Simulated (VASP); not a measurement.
# Ba2PdO3 (Immm) in VASP: single point with PBEsol+U

Aim: the single point of Ba2PdO3 with PBEsol+U.

Everything below comes from runs of VASP 6.6.1. Logs are shortened: lines on timing, memory, paths and dates and some standing lists are left out, and cuts for length are marked.

### 1 The cell of the first run

The structure is orthorhombic, space group Immm (No. 71). The conventional cell has a = 3.836 Å, b = 4.080 Å, c = 13.335 Å, α = 90.00°, β = 90.00°, γ = 90.00°. Ba (site symmetry mm2) has 7 O at 2.69 to 2.80 Å and 4 Pd at 3.41 Å within 3.6 Å. Within 2.7 Å of Pd (site symmetry mmm) lie 4 O at 2.03 to 2.04 Å. O (site symmetry mmm) has 2 Pd at 2.04 Å and 4 Ba at 2.73 Å and 4 O at 2.87 Å within 2.9 Å. Within 2.9 Å of O (site symmetry mm2) lie 1 Pd at 2.03 Å and 5 Ba at 2.69 to 2.80 Å and 2 O at 2.87 Å.

### 2 Single point, PBEsol+U, collinear spin

INCAR

```
SYSTEM = Ba2PdO3
ALGO     = Normal         ! electronic algorithm
EDIFF    = 1E-6           ! SCF threshold, eV
ENCUT    = 600            ! plane-wave cutoff, eV
GGA      = PS             ! functional
GGA_COMPAT= .FALSE.      
ISIF     = 2              ! what is computed and relaxed
ISMEAR   = 0              ! smearing method
ISPIN    = 2              ! spin polarisation
LASPH    = .TRUE.         ! aspherical terms in the spheres
LCHARG   = .FALSE.        ! write CHGCAR
LDAU     = .TRUE.         ! DFT+U
LDAUJ    = 0 0 0        
LDAUL    = -1 2 -1        ! shell
LDAUPRINT= 1            
LDAUTYPE = 2            
LDAUU    = 0 7 0          ! U, eV
LMAXMIX  = 4              ! l up to which the mixer works
LORBIT   = 11             ! projections on sites
LREAL    = .FALSE.        ! projectors in reciprocal space
LWAVE    = .FALSE.        ! write WAVECAR
MAGMOM   = 0 0 2 0 0 0    ! initial moments
NBANDS   = 41             ! bands
NELM     = 200            ! most SCF steps
PREC     = Accurate       ! precision mode
SIGMA    = 0.05           ! smearing width, eV
```

KPOINTS

```
k-points
0
G
  7 7 7
  0 0 0
```

POSCAR

```
Ba2PdO3
1.0
   -1.9181001000      2.0400001100      6.6675003600
    1.9181001000     -2.0400001100      6.6675003600
    1.9181001000      2.0400001100     -6.6675003600
Ba Pd O
2 1 3
Direct
    0.6461000000      0.6461000000      0.0000000000
    0.3539000000      0.3539000000      0.0000000000
    0.0000000000      0.0000000000      0.0000000000
    0.5000000000      0.0000000000      0.5000000000
    0.8481000000      0.8481000000      0.0000000000
    0.1519000000      0.1519000000      0.0000000000
```

Potentials or basis: VASP PAW PBE potentials, release 64 (Ba_sv, Pd_sv_GW, O).

Started as:

```console
$ cat potpaw_PBE.64/Ba_sv/POTCAR potpaw_PBE.64/Pd_sv_GW/POTCAR potpaw_PBE.64/O/POTCAR > POTCAR
$ mpirun -np 1 vasp_std > vasp.out
```

OUTCAR:

```text
SYSTEM = Ba2PdO3
   EDIFF = 1E-6
   ENCUT = 600
   GGA = PS
   ISIF = 2
   ISMEAR = 0
   ISPIN = 2
   LASPH = .TRUE.
   LORBIT = 11
   LREAL = .FALSE.
   NELM = 200
   PREC = Accurate

 ion  position               nearest neighbor table
   1  0.646  0.646  0.000-   5 2.69   4 2.73   4 2.73   6 2.80   6 2.80   6 2.80   6 2.80   3 3.41
                             3 3.41   3 3.41   3 3.41   2 3.90   2 3.94   2 3.94   2 3.94   2 3.94
   2  0.354  0.354  0.000-   6 2.69   4 2.73   4 2.73   5 2.80   5 2.80   5 2.80   5 2.80   3 3.41
                             3 3.41   3 3.41   3 3.41   1 3.90   1 3.94   1 3.94   1 3.94   1 3.94
   3  0.000  0.000  0.000-   5 2.03   6 2.03   4 2.04   4 2.04   1 3.41   1 3.41   1 3.41   1 3.41
                             2 3.41   2 3.41   2 3.41   2 3.41
   4  0.500  0.000  0.500-   3 2.04   3 2.04   1 2.73   1 2.73   2 2.73   2 2.73
   5  0.848  0.848  0.000-   3 2.03   1 2.69   2 2.80   2 2.80   2 2.80   2 2.80
   6  0.152  0.152  0.000-   3 2.03   2 2.69   1 2.80   1 2.80   1 2.80   1 2.80

  LATTYP: Found a body centered orthorhombic cell.
 ALAT       =     3.8362002000
 B/A-ratio  =     1.0635524757
 C/A-ratio  =     3.4760961433

  Lattice vectors:

 A1 = (  -1.9181001000,   2.0400001100,   6.6675003600)
 A2 = (   1.9181001000,  -2.0400001100,   6.6675003600)
 A3 = (   1.9181001000,   2.0400001100,  -6.6675003600)

Analysis of symmetry for initial positions (statically):
=====================================================================
 Subroutine PRICEL returns:
 Original cell was already a primitive cell.

 Routine SETGRP: Setting up the symmetry group for a
 body centered orthorhombic supercell.

 Subroutine GETGRP returns: Found  8 space group operations
 (whereof  8 operations were pure point group operations)
 out of a pool of  8 trial point group operations.

The static configuration has the point symmetry D_2h.

Analysis of symmetry for dynamics (positions and initial velocities):
=====================================================================
 Subroutine PRICEL returns:
 Original cell was already a primitive cell.

 Routine SETGRP: Setting up the symmetry group for a
 body centered orthorhombic supercell.
[... 201 lines left out ...]
  o =  0.8604  v =  0.0000 -0.0000  0.0000  1.0000 -0.0000  0.0000  0.0000  0.0000  0.0000  0.0000      0.0000  0.0000  0.0000  0.0000  0.0000  0.0000  0.0000  0.0000  0.0000  0.0000
  o =  0.8790  v =  0.0000 -1.0000 -0.0000 -0.0000  0.0000  0.0000  0.0000  0.0000  0.0000  0.0000      0.0000  0.0000  0.0000  0.0000  0.0000  0.0000  0.0000  0.0000  0.0000  0.0000
  o =  0.8790  v =  0.0000  0.0000  0.0000  0.0000  0.0000  0.0000 -1.0000 -0.0000  0.0000  0.0000      0.0000  0.0000  0.0000  0.0000  0.0000  0.0000  0.0000  0.0000  0.0000  0.0000

 number of electron      56.0000000 magnetization      -0.0003241

 Free energy of the ion-electron system (eV)
  ---------------------------------------------------
  ext. energy  EPLUGINS =         0.00000000
  ---------------------------------------------------
  free energy    TOTEN  =       -30.88225926 eV

  energy without entropy =      -30.88225926  energy(sigma->0) =      -30.88225926

 E-fermi :   3.3872     XC(G=0): -10.6595

 val. band max:        2.8896022540   @ k =  -0.4286   0.4286   0.0000
 cond. band min:       4.3349800916   @ k =  -0.4286  -0.4286   0.4286
 fundamental gap:      1.4453778376
 Fermi energy:         3.3872257761

 spin component 1

 k-point     1 :       0.0000    0.0000    0.0000
  band No.  band energies     occupation
      1     -80.3363      1.00000
      2     -46.4453      1.00000
      3     -46.4299      1.00000
      4     -45.5185      1.00000
      5     -22.9100      1.00000
      6     -22.6821      1.00000
[... 2057 lines left out ...]
     39      12.5017      0.00000
     40      12.8691      0.00000

 [... further k-points ...]

 [bands above 40 left out]

------------------------ aborting loop because EDIFF is reached ----------------------------------------

  FORCE on cell =-STRESS in cart. coord.  units (eV):
  Direction    XX          YY          ZZ          XY          YZ          ZX
  --------------------------------------------------------------------------------------
  -------------------------------------------------------------------------------------
  Total       -0.3630554     -0.0129036      0.6791884     -0.0000000      0.0000000      0.0000000
  in kB       -5.5738979     -0.1981054     10.4274076     -0.0000000      0.0000000      0.0000000
  external PRESSURE =       1.5518014 kB  Pullay stress =       0.0000000 kB

 VOLUME and BASIS-vectors are now :
 -----------------------------------------------------------------------------
  energy-cutoff  :      600.00
  volume of cell :      104.36
      direct lattice vectors                 reciprocal lattice vectors
    -1.918100100  2.040000110  6.667500360     0.000000000  0.245098026  0.074990622
     1.918100100 -2.040000110  6.667500360     0.260674612  0.000000000  0.074990622
     1.918100100  2.040000110 -6.667500360     0.260674612  0.245098026  0.000000000

 POSITION                                       TOTAL-FORCE (eV/Angst)
 -----------------------------------------------------------------------------------
      0.00000      0.00000      8.61574         0.000000     -0.000000      0.027958
      0.00000      0.00000      4.71926         0.000000     -0.000000     -0.027958
      0.00000      0.00000      0.00000         0.000000     -0.000000     -0.000000
      0.00000      2.04000      0.00000         0.000000     -0.000000     -0.000000
      0.00000      0.00000     11.30941         0.000000      0.000000     -0.445246
      0.00000      0.00000      2.02559        -0.000000     -0.000000      0.445246
 -----------------------------------------------------------------------------------
    total drift:                               -0.000000      0.000000     -0.000000

  FREE ENERGIE OF THE ION-ELECTRON SYSTEM (eV)
  ---------------------------------------------------
  free  energy   TOTEN  =       -30.8822592565 eV

  energy  without entropy=      -30.8822592565  energy(sigma->0) =      -30.88225926

 total charge

# of ion       s       p       d       f       tot
--------------------------------------------------
    1        2.007   5.610   0.352   0.000   7.970
    2        2.007   5.610   0.352   0.000   7.970
    3        2.151   6.119   7.400   0.032  15.702
    4        1.538   3.432   0.000   0.000   4.970
    5        1.550   3.386   0.000   0.000   4.936
    6        1.550   3.386   0.000   0.000   4.936
--------------------------------------------------
tot         10.803  27.545   8.105   0.032  46.484

 magnetization (x)

# of ion       s       p       d       f       tot
--------------------------------------------------
    1       -0.000   0.000  -0.000   0.000  -0.000
    2       -0.000   0.000  -0.000   0.000  -0.000
    3       -0.000  -0.000  -0.000  -0.000  -0.000
    4        0.000   0.000   0.000   0.000   0.000
    5        0.000   0.000   0.000   0.000   0.000
    6        0.000   0.000   0.000   0.000   0.000
--------------------------------------------------
tot          0.000   0.000  -0.000  -0.000   0.000
```

OSZICAR:

```text
N       E                     dE             d eps       ncg     rms          rms(c)
DAV:   1     0.637797608112E+03    0.63780E+03   -0.30780E+04 10528   0.156E+03
DAV:   2     0.348243712644E+02   -0.60297E+03   -0.56072E+03 11562   0.493E+02
DAV:   3    -0.346374958112E+02   -0.69462E+02   -0.67680E+02 16120   0.169E+02
DAV:   4    -0.381326150980E+02   -0.34951E+01   -0.34688E+01 14411   0.324E+01
DAV:   5    -0.383170643076E+02   -0.18445E+00   -0.18415E+00 16827   0.826E+00    0.324E+01
DAV:   6    -0.318590137393E+02    0.64581E+01   -0.68192E+01 17256   0.696E+01    0.268E+01
DAV:   7    -0.304538701903E+02    0.14051E+01   -0.82392E+00 16480   0.385E+01    0.199E+01
DAV:   8    -0.309464887738E+02   -0.49262E+00   -0.23427E+00 16900   0.165E+01    0.777E+00
DAV:   9    -0.308544968005E+02    0.91992E-01   -0.72167E-01 16815   0.118E+01    0.242E+00
DAV:  10    -0.308695252834E+02   -0.15028E-01   -0.94028E-02 16390   0.276E+00    0.112E+00
DAV:  11    -0.308775707811E+02   -0.80455E-02   -0.60931E-03 17192   0.708E-01    0.567E-01
DAV:  12    -0.308815289191E+02   -0.39581E-02   -0.20186E-03 17334   0.543E-01    0.164E-01
DAV:  13    -0.308822018924E+02   -0.67297E-03   -0.69013E-04 17348   0.240E-01    0.573E-02
DAV:  14    -0.308822488203E+02   -0.46928E-04   -0.87559E-05 17765   0.791E-02    0.245E-02
DAV:  15    -0.308822577941E+02   -0.89738E-05   -0.14047E-05 16327   0.370E-02    0.141E-02
DAV:  16    -0.308822588585E+02   -0.10644E-05   -0.31751E-06 12325   0.161E-02    0.676E-03
DAV:  17    -0.308822592565E+02   -0.39804E-06   -0.59026E-07  6832   0.785E-03
   1 F= -.30882259E+02 E0= -.30882259E+02  d E =-.386464E-46  mag=     0.0002
```

stdout:

```text
POSCAR found type information on POSCAR BaPdO
 POSCAR found :  3 types and       6 ions
 scaLAPACK will be used
 -----------------------------------------------------------------------------
|                                                                             |
|                                                                             |
|     You enforced a specific xc type in the INCAR file but a different       |
|     I HOPE YOU KNOW WHAT YOU ARE DOING!                                     |
|                                                                             |
 -----------------------------------------------------------------------------

 LDA part: xc-table for (Slater+PW92), standard interpolation
 POSCAR, INCAR and KPOINTS ok, starting setup
 FFT: planning ... GRIDC
 FFT: planning ... GRID_SOFT
 FFT: planning ... GRID
 WAVECAR not read
 entering main loop
```

Wall time 17 min (1 thread of Intel Xeon 6975P-C (Granite Rapids), shared host); peak memory 1 GiB.

What came out:

* Free energy: -30.8823 eV
* Pressure: 0.2 GPa
* Largest force: 0.445 eV/Å
* Band gap on the k mesh: 1.45 eV (least direct gap 1.63 eV)
* Net moment: 0.00 μB per cell
* Valence electrons inside the program's atomic spheres: Ba 7.97; Pd 15.70; O 4.97, 4.94 (each value once)

Forces in eV/Å, atoms in the order of the input:
```
Ba   0.000  0.000  0.028
Ba   0.000  0.000 -0.028
Pd   0.000  0.000  0.000
O    0.000  0.000  0.000
O    0.000  0.000 -0.445
O    0.000  0.000  0.445
```

Levels at points of the mesh, in eV from the valence-band top:
Spin up:
```csv
k point,band 24,band 25,band 26,band 27,band 28,band 29,band 30,band 31,band 32,band 33
"(0.00, 0.00, 0.00)",-1.20,-0.99,-0.74,-0.33,-0.23,1.65,3.06,3.06,4.42,5.38
```
Spin down:
```tsv
k point	band 24	band 25	band 26	band 27	band 28	band 29	band 30	band 31	band 32	band 33
(0.00, 0.00, 0.00)	-1.20	-0.99	-0.74	-0.33	-0.23	1.65	3.06	3.06	4.42	5.38
```

Eigenvalues of the final occupation matrices:
| site | spin | trace | eigenvalues |
| --- | --- | --- | --- |
| site 3 d | 1 | 3.73 | 0.34 0.78 0.86 0.86 0.88 |
| site 3 d | 2 | 3.73 | 0.34 0.78 0.86 0.86 0.88 |

Caveat: the PAW data sets were made with another functional, which shifts forces and pressure a little; spin-orbit coupling is left out, which moves the levels of the heavy elements; an odd mesh through Γ misses points on the zone boundary, where band edges can lie.
